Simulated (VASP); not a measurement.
## Mn3Sn: magnetic orders

Aim: compare collinear orders of Mn3Sn. The start is a cell from a database of measured crystal structures.

Program: VASP 6.6.1. Level of theory: PBE, spin-polarised, from parallel moments; plane waves and PAW (Sn, Mn), in the first sound run; inputs show where later runs differ. Results are calculated unless marked as measured.

### Step 1. Set-up

It takes space group P6_3/mmc (No. 194, hexagonal). Conventional cell: a = 5.670 Å, b = 5.670 Å, c = 4.530 Å, α = 90.00°, β = 90.00°, γ = 120.00°. Sn has 12 Mn at 2.79 to 2.84 Å nearest. Mn has 4 Sn at 2.79 to 2.84 Å and 8 Mn at 2.80 to 2.84 Å nearest. Farther neighbours are not listed.

### Step 2. Magnetic order, start order fm, signs ++++++

Each run starts from other signs of the moments at the same geometry and cutoff; gentle mixing helps it keep them. Any wave vector in a name is a fraction of the reciprocal vectors of the first cell as typed.

File INCAR:

```
SYSTEM = Mn3Sn
PREC = Normal
ENCUT = 350
EDIFF = 1E-06
NELM = 150
ISMEAR = 1
SIGMA = 0.1
LREAL = .FALSE.
ALGO = Normal
GGA = PE
NBANDS = 44
ISPIN = 2
MAGMOM = 0 0 4 4 4 4 4 4
LASPH = .TRUE.
LMAXMIX = 4
LORBIT = 11
LWAVE = .FALSE.
LCHARG = .TRUE.
AMIX = 0.2
BMIX = 1E-04
AMIX_MAG = 0.8
BMIX_MAG = 1E-04
```

File POSCAR:

```
Mn3Sn
1.0
    5.6700000000      0.0000000000      0.0000000000
   -2.8350000000      4.9103640395      0.0000000000
    0.0000000000      0.0000000000      4.5300000000
Sn Mn
2 6
Direct
    0.6666666667      0.3333333333      0.7500000000
    0.3333333333      0.6666666667      0.2500000000
    0.6659999999      0.8330000000      0.7500000000
    0.8330000000      0.1670000001      0.2500000000
    0.1670000001      0.3340000001      0.7500000000
    0.3340000001      0.1670000001      0.2500000000
    0.1670000001      0.8330000000      0.7500000000
    0.8330000000      0.6659999999      0.2500000000
```

File KPOINTS:

```
Automatic mesh
0
Gamma
4 4 4
0 0 0
```

Potentials, in the order of the species: Sn and Mn (PBE family, release 64).

Started as:

```
> mpirun -np 1 vasp_std
```

Log:

```text
[banner, memory and clock lines left out]
running    1 mpi-ranks, on    1 nodes
 distrk:  each k-point on    1 cores,    1 groups
 distr:  one band on    1 cores,    1 groups

 POSCAR found type information on POSCAR SnMn
 POSCAR found :  2 types and       8 ions
 LDA part: xc-table for (Slater+PW92), standard interpolation
 POSCAR, INCAR and KPOINTS ok, starting setup
 FFT: planning ... GRIDC
 FFT: planning ... GRID_SOFT
 FFT: planning ... GRID
 WAVECAR not read
 entering main loop
       N       E                     dE             d eps       ncg     rms          rms(c)
DAV:   1     0.339331719165E+03    0.33933E+03   -0.14958E+04  2112   0.932E+02
DAV:   2    -0.372114972122E+02   -0.37654E+03   -0.35251E+03  2112   0.286E+02
DAV:   3    -0.629617712457E+02   -0.25750E+02   -0.21797E+02  2756   0.931E+01
DAV:   4    -0.641978257098E+02   -0.12361E+01   -0.12042E+01  3048   0.239E+01
DAV:   5    -0.642184905911E+02   -0.20665E-01   -0.20643E-01  3148   0.274E+00    0.221E+01
DAV:   6    -0.599273270559E+02    0.42912E+01   -0.18103E+01  3244   0.429E+01    0.120E+01
DAV:   7    -0.600933598217E+02   -0.16603E+00   -0.12794E+00  3044   0.791E+00    0.896E+00
DAV:   8    -0.600259727940E+02    0.67387E-01   -0.34074E-01  3228   0.370E+00    0.604E+00
DAV:   9    -0.599503949045E+02    0.75578E-01   -0.91557E-02  2452   0.133E+00    0.180E+00
DAV:  10    -0.599489551674E+02    0.14397E-02   -0.13573E-02  2728   0.107E+00    0.406E-01
DAV:  11    -0.599480919650E+02    0.86320E-03   -0.53995E-03  3088   0.478E-01    0.161E-01
DAV:  12    -0.599478490377E+02    0.24293E-03   -0.11009E-03  2932   0.168E-01    0.608E-02
DAV:  13    -0.599478675839E+02   -0.18546E-04   -0.96554E-05  2808   0.686E-02    0.269E-02
DAV:  14    -0.599478745481E+02   -0.69642E-05   -0.73618E-06  2496   0.173E-02    0.174E-02
DAV:  15    -0.599478793661E+02   -0.48180E-05   -0.33165E-06  1880   0.177E-02    0.845E-03
DAV:  16    -0.599478804034E+02   -0.10373E-05   -0.34304E-07  1208   0.582E-03    0.267E-03
DAV:  17    -0.599478801430E+02    0.26033E-06   -0.15704E-07  1176   0.225E-03
   1 F= -.59947880E+02 E0= -.59946916E+02  d E =-.289316E-02  mag=    18.9767
```

Elapsed: 82 s, on 1 MPI rank of Intel Xeon Platinum 8259CL at 2.50GHz (Skylake/Cascade Lake), shared host; peak memory 0.19 GiB.

Lines that name or quote the potential files are left out of all logs, and their timing lines are given in words.

Parts of OUTCAR (step 2):

```text
ion  position               nearest neighbor table
   1  0.667  0.333  0.750-   4 2.79   4 2.79   6 2.79   6 2.79   8 2.79   8 2.79   3 2.84   7 2.84
                             5 2.84   5 2.84   7 2.84   3 2.84
   2  0.333  0.667  0.250-   7 2.79   7 2.79   3 2.79   3 2.79   5 2.79   5 2.79   8 2.84   4 2.84
                             6 2.84   6 2.84   4 2.84   8 2.84
   3  0.666  0.833  0.750-   2 2.79   2 2.79   4 2.80   4 2.80   8 2.80   8 2.80   7 2.83   5 2.83
                             1 2.84   1 2.84   5 2.84   7 2.84
   4  0.833  0.167  0.250-   1 2.79   1 2.79   5 2.80   5 2.80   3 2.80   3 2.80   8 2.83   6 2.83
                             2 2.84   2 2.84   6 2.84   8 2.84
   5  0.167  0.334  0.750-   2 2.79   2 2.79   6 2.80   6 2.80   4 2.80   4 2.80   3 2.83   7 2.83
                             1 2.84   1 2.84   7 2.84   3 2.84
   6  0.334  0.167  0.250-   1 2.79   1 2.79   5 2.80   5 2.80   7 2.80   7 2.80   8 2.83   4 2.83
                             2 2.84   2 2.84   4 2.84   8 2.84
   7  0.167  0.833  0.750-   2 2.79   2 2.79   8 2.80   8 2.80   6 2.80   6 2.80   3 2.83   5 2.83
                             1 2.84   1 2.84   5 2.84   3 2.84
   8  0.833  0.666  0.250-   1 2.79   1 2.79   7 2.80   7 2.80   3 2.80   3 2.80   4 2.83   6 2.83
                             2 2.84   2 2.84   6 2.84   4 2.84

  LATTYP: Found a hexagonal cell.
 ALAT       =     5.6700000000
 C/A-ratio  =     0.7989417989

 Subroutine GETGRP returns: Found 24 space group operations
 (whereof 12 operations were pure point group operations)

The static configuration has the point symmetry D_3d.
 The point group associated with its full space group is D_6h.

 Found     12 irreducible k-points:

   k-points           NKPTS =     12   k-points in BZ     NKDIM =     12   number of bands    NBANDS=     44

   dimension x,y,z NGX =    28 NGY =   28 NGZ =   24
   dimension x,y,z NGXF=    56 NGYF=   56 NGZF=   48

   ENCUT  =  350.0 eV  25.72 Ry    5.07 a.u.   8.65  8.65  6.91*2*pi/ulx,y,z

   NELECT =      50.0000    total number of electrons

 k-points in reciprocal lattice and weights: Automatic mesh
   0.00000000  0.00000000  0.00000000       0.016
   0.25000000  0.00000000  0.00000000       0.094
   0.50000000  0.00000000  0.00000000       0.047
   0.25000000  0.25000000  0.00000000       0.094
   0.00000000  0.00000000  0.25000000       0.031
   0.25000000  0.00000000  0.25000000       0.188
   0.50000000  0.00000000  0.25000000       0.094
   0.25000000  0.25000000  0.25000000       0.188
   0.00000000  0.00000000  0.50000000       0.016
   0.25000000  0.00000000  0.50000000       0.094
   0.50000000  0.00000000  0.50000000       0.047
   0.25000000  0.25000000  0.50000000       0.094

 average (electrostatic) potential at core
       1 -42.8904       2 -42.8904       3 -43.4073       4 -43.4073       5 -43.4073
       6 -43.4073       7 -43.4073       8 -43.4073

 E-fermi :   6.0570

 spin component 1
 k-point     1 :       0.0000    0.0000    0.0000
  band No.  band energies     occupation
    ...
     30       5.2388      1.00000
     31       5.5322      1.00000
     32       5.5746      1.00000
     33       5.6977      1.00000
     34       5.7051      1.00000
     35       6.1960     -0.03214
     36       6.1960     -0.03214
     37       6.9890     -0.00000
     38       6.9890     -0.00000
     39       8.2385      0.00000
    ...

 k-point     2 :       0.2500    0.0000    0.0000
  band No.  band energies     occupation
    ...
     30       5.1612      1.00000
     31       5.3944      1.00000
     32       5.4778      1.00000
     33       5.5472      1.00000
     34       5.8381      1.00415
     35       6.1743     -0.03501
     36       7.0272     -0.00000
     37       7.6678     -0.00000
     38       8.4284      0.00000
     39       8.4702      0.00000
    ...

 k-point     3 :       0.5000    0.0000    0.0000
  band No.  band energies     occupation
    ...
     29       4.8812      1.00000
     30       4.9754      1.00000
     31       5.0146      1.00000
     32       5.4326      1.00000
     33       5.5601      1.00000
     34       6.2176     -0.02278
     35       7.4293     -0.00000
     36       7.5976     -0.00000
     37       7.8641     -0.00000
     38       8.0179     -0.00000
    ...

 k-point     4 :       0.2500    0.2500    0.0000
  band No.  band energies     occupation
    ...
     29       4.8390      1.00000
     30       4.9587      1.00000
     31       5.2202      1.00000
     32       5.3650      1.00000
     33       5.4286      1.00000
     34       6.7996     -0.00000
     35       6.9609     -0.00000
     36       7.0473     -0.00000
     37       8.1293      0.00000
     38       8.4587      0.00000
    ...

 k-point     5 :       0.0000    0.0000    0.2500
  band No.  band energies     occupation
    ...
     32       5.6110      1.00000
     33       5.6372      1.00000
     34       5.6898      1.00000
     35       5.8232      1.00231
     36       5.8232      1.00231
     37       6.6285     -0.00000
     38       6.6285     -0.00000
     39       8.0432     -0.00000
     40       9.6235      0.00000
     41      10.2661      0.00000
    ...

 k-point     6 :       0.2500    0.0000    0.2500
  band No.  band energies     occupation
    ...
     30       4.9825      1.00000
     31       5.1248      1.00000
     32       5.3743      1.00000
     33       5.3899      1.00000
     34       5.6279      1.00000
     35       6.0943      0.20712
     36       6.5780     -0.00000
     37       7.0236     -0.00000
     38       7.0350     -0.00000
     39       8.5257      0.00000
    ...

  Total       -3.3618935     -3.3618935     -1.5435598      0.0000000      0.0000000      0.0000000
  in kB      -42.7070515    -42.7070515    -19.6082611      0.0000000      0.0000000      0.0000000
  external PRESSURE =     -35.0074547 kB  Pullay stress =       0.0000000 kB

  energy-cutoff  :      350.00
  volume of cell :      126.12
      direct lattice vectors                 reciprocal lattice vectors
     5.670000000  0.000000000  0.000000000     0.176366843  0.101825444  0.000000000
    -2.835000000  4.910364040  0.000000000     0.000000000  0.203650889  0.000000000
     0.000000000  0.000000000  4.530000000     0.000000000  0.000000000  0.220750552

 POSITION                                       TOTAL-FORCE (eV/Angst)
 -----------------------------------------------------------------------------------
      2.83500      1.63679      3.39750         0.000000      0.000000      0.000000
     -0.00000      3.27358      1.13250         0.000000     -0.000000     -0.000000
      1.41466      4.09033      3.39750         0.370267      0.213774     -0.000000
      4.24966      0.82003      1.13250         0.370267     -0.213774      0.000000
      0.00000      1.64006      3.39750         0.000000     -0.427548      0.000000
      1.42034      0.82003      1.13250        -0.370267     -0.213774      0.000000
     -1.41466      4.09033      3.39750        -0.370267      0.213774     -0.000000
      2.83500      3.27030      1.13250         0.000000      0.427548     -0.000000
 -----------------------------------------------------------------------------------
    total drift:                               -0.000000     -0.000000      0.000000

  FREE ENERGIE OF THE ION-ELECTRON SYSTEM (eV)
  ---------------------------------------------------
  free  energy   TOTEN  =       -59.9478801430 eV

  energy  without entropy=      -59.9449869845  energy(sigma->0) =      -59.94691576

 total charge
# of ion       s       p       d       tot
------------------------------------------
    1        1.320   1.955   0.256   3.531
    2        1.320   1.955   0.256   3.531
    3        0.297   0.282   5.034   5.613
    4        0.297   0.282   5.034   5.613
    5        0.297   0.282   5.034   5.613
    6        0.297   0.282   5.034   5.613
    7        0.297   0.282   5.034   5.613
    8        0.297   0.282   5.034   5.613
--------------------------------------------------
tot          4.425   5.600  30.714  40.738

 magnetization (x)
# of ion       s       p       d       tot
------------------------------------------
    1       -0.032  -0.229   0.021  -0.240
    2       -0.032  -0.229   0.021  -0.240
    3        0.007   0.013   3.096   3.115
    4        0.007   0.013   3.096   3.115
    5        0.007   0.013   3.096   3.115
    6        0.007   0.013   3.096   3.115
    7        0.007   0.013   3.096   3.115
    8        0.007   0.013   3.096   3.115
--------------------------------------------------
tot         -0.023  -0.381  18.617  18.212

[... 6 further parts left out ...]
```

The magnetic state follows from one typed start and may not be the lowest. The k-mesh is coarse for a metal. The data sets Sn and Mn keep the semicore shell frozen, which is cheaper and a little less accurate.

Numbers from this step:

```yaml
electronic_cycles: 17
electrons: 50
free_energy_toten: -59.9479 eV
energy_at_zero_smearing: -59.9469 eV
fermi_energy: 6.057 eV
moment_of_the_cell_from_the_last_line_of_the_log: 18.98 μB
labelled_metallic_from_the_levels_on_this_mesh: yes
```

Spin moment in the PAW sphere by atom:

```csv
atom,spin moment in the PAW sphere (μB)
Sn1,-0.24
Sn2,-0.24
Mn3,3.12
Mn4,3.12
Mn5,3.12
Mn6,3.12
Mn7,3.12
Mn8,3.12
```

Force by atom:

| atom | x (eV/Å) | y (eV/Å) | z (eV/Å) | size |
| --- | --- | --- | --- | --- |
| Sn1 | 0.000 | 0.000 | 0.000 | 0.000 |
| Sn2 | 0.000 | 0.000 | 0.000 | 0.000 |
| Mn3 | 0.370 | 0.214 | 0.000 | 0.428 |
| Mn4 | 0.370 | -0.214 | 0.000 | 0.428 |
| Mn5 | 0.000 | -0.428 | 0.000 | 0.428 |
| Mn6 | -0.370 | -0.214 | 0.000 | 0.428 |
| Mn7 | -0.370 | 0.214 | 0.000 | 0.428 |
| Mn8 | 0.000 | 0.428 | 0.000 | 0.428 |

Spin density in the ab plane at fractional z = 0.250, with atoms of Sn and Mn within 0.2 Å of it.

Ten even steps from '0' (0.0 e/Å³) to '9' (3.6 e/Å³), each cell a mean:
```
0000000000000000
0000000000000000
0000000000000010
0000000000001342
0000000000004883
0000000000027961
0000000000024410
0000000000001000
0000000000000000
0000000000000000
0000001000000001
0000134200001342
0000497200004882
0001695100016951
0001441000024410
0000110000011000
```
Columns run along a (5.7 Å), rows up along b (5.7 Å). Atoms in or near the plane, at fractional coordinates: Sn at (0.33, 0.67), Mn at (0.83, 0.17), Mn at (0.33, 0.17), Mn at (0.83, 0.67).

Valence density in the ab plane at fractional z = 0.250, with atoms of Sn and Mn within 0.2 Å of it. It is the smooth field of the valence electrons, not physical close to the nuclei.

Ten even steps from '_' (-0.1 e/Å³) to '@' (5.3 e/Å³), each cell a mean:
```
________________________________
________________________________
__________________________......
..______________________..--==::
______________________..==%%%%--
______________________::##@@**..
______________________::++==::__
______________________......____
________________________________
________________________________
____________....__________......
..______..--==::..______..--==::
______..==@@%%--..____..==@@%%--
______::**@@**..______::##@@**..
______::++==::________::++==::__
______......__________......____
```
Columns run along a (5.7 Å), rows up along b (5.7 Å). Atoms in or near the plane, at fractional coordinates: Sn at (0.33, 0.67), Mn at (0.83, 0.17), Mn at (0.33, 0.17), Mn at (0.83, 0.67).

The largest moment at the end is 3.12 μB, and the moments of the cell sum to 18.98 μB.

[end of part 1 of 3]

[Lines on the potential files, build, host, timing and source positions are cut from VASP's logs without a mark.]

[Logs are printed without paths, hosts, clocks, repeated set-up lines and the standing remarks that a program may print on its own settings, such as how far it seeks lower states.]

[Hosts, paths, dates, database ids (printed as entryN), source tags and the programs' standing remarks are cut or masked in the printed files.]

[In band tables of VASP the shares of atoms and orbitals are scaled to a sum of 1 inside the atoms' spheres.]

[Runs that stopped without an error message from VASP are left out.]
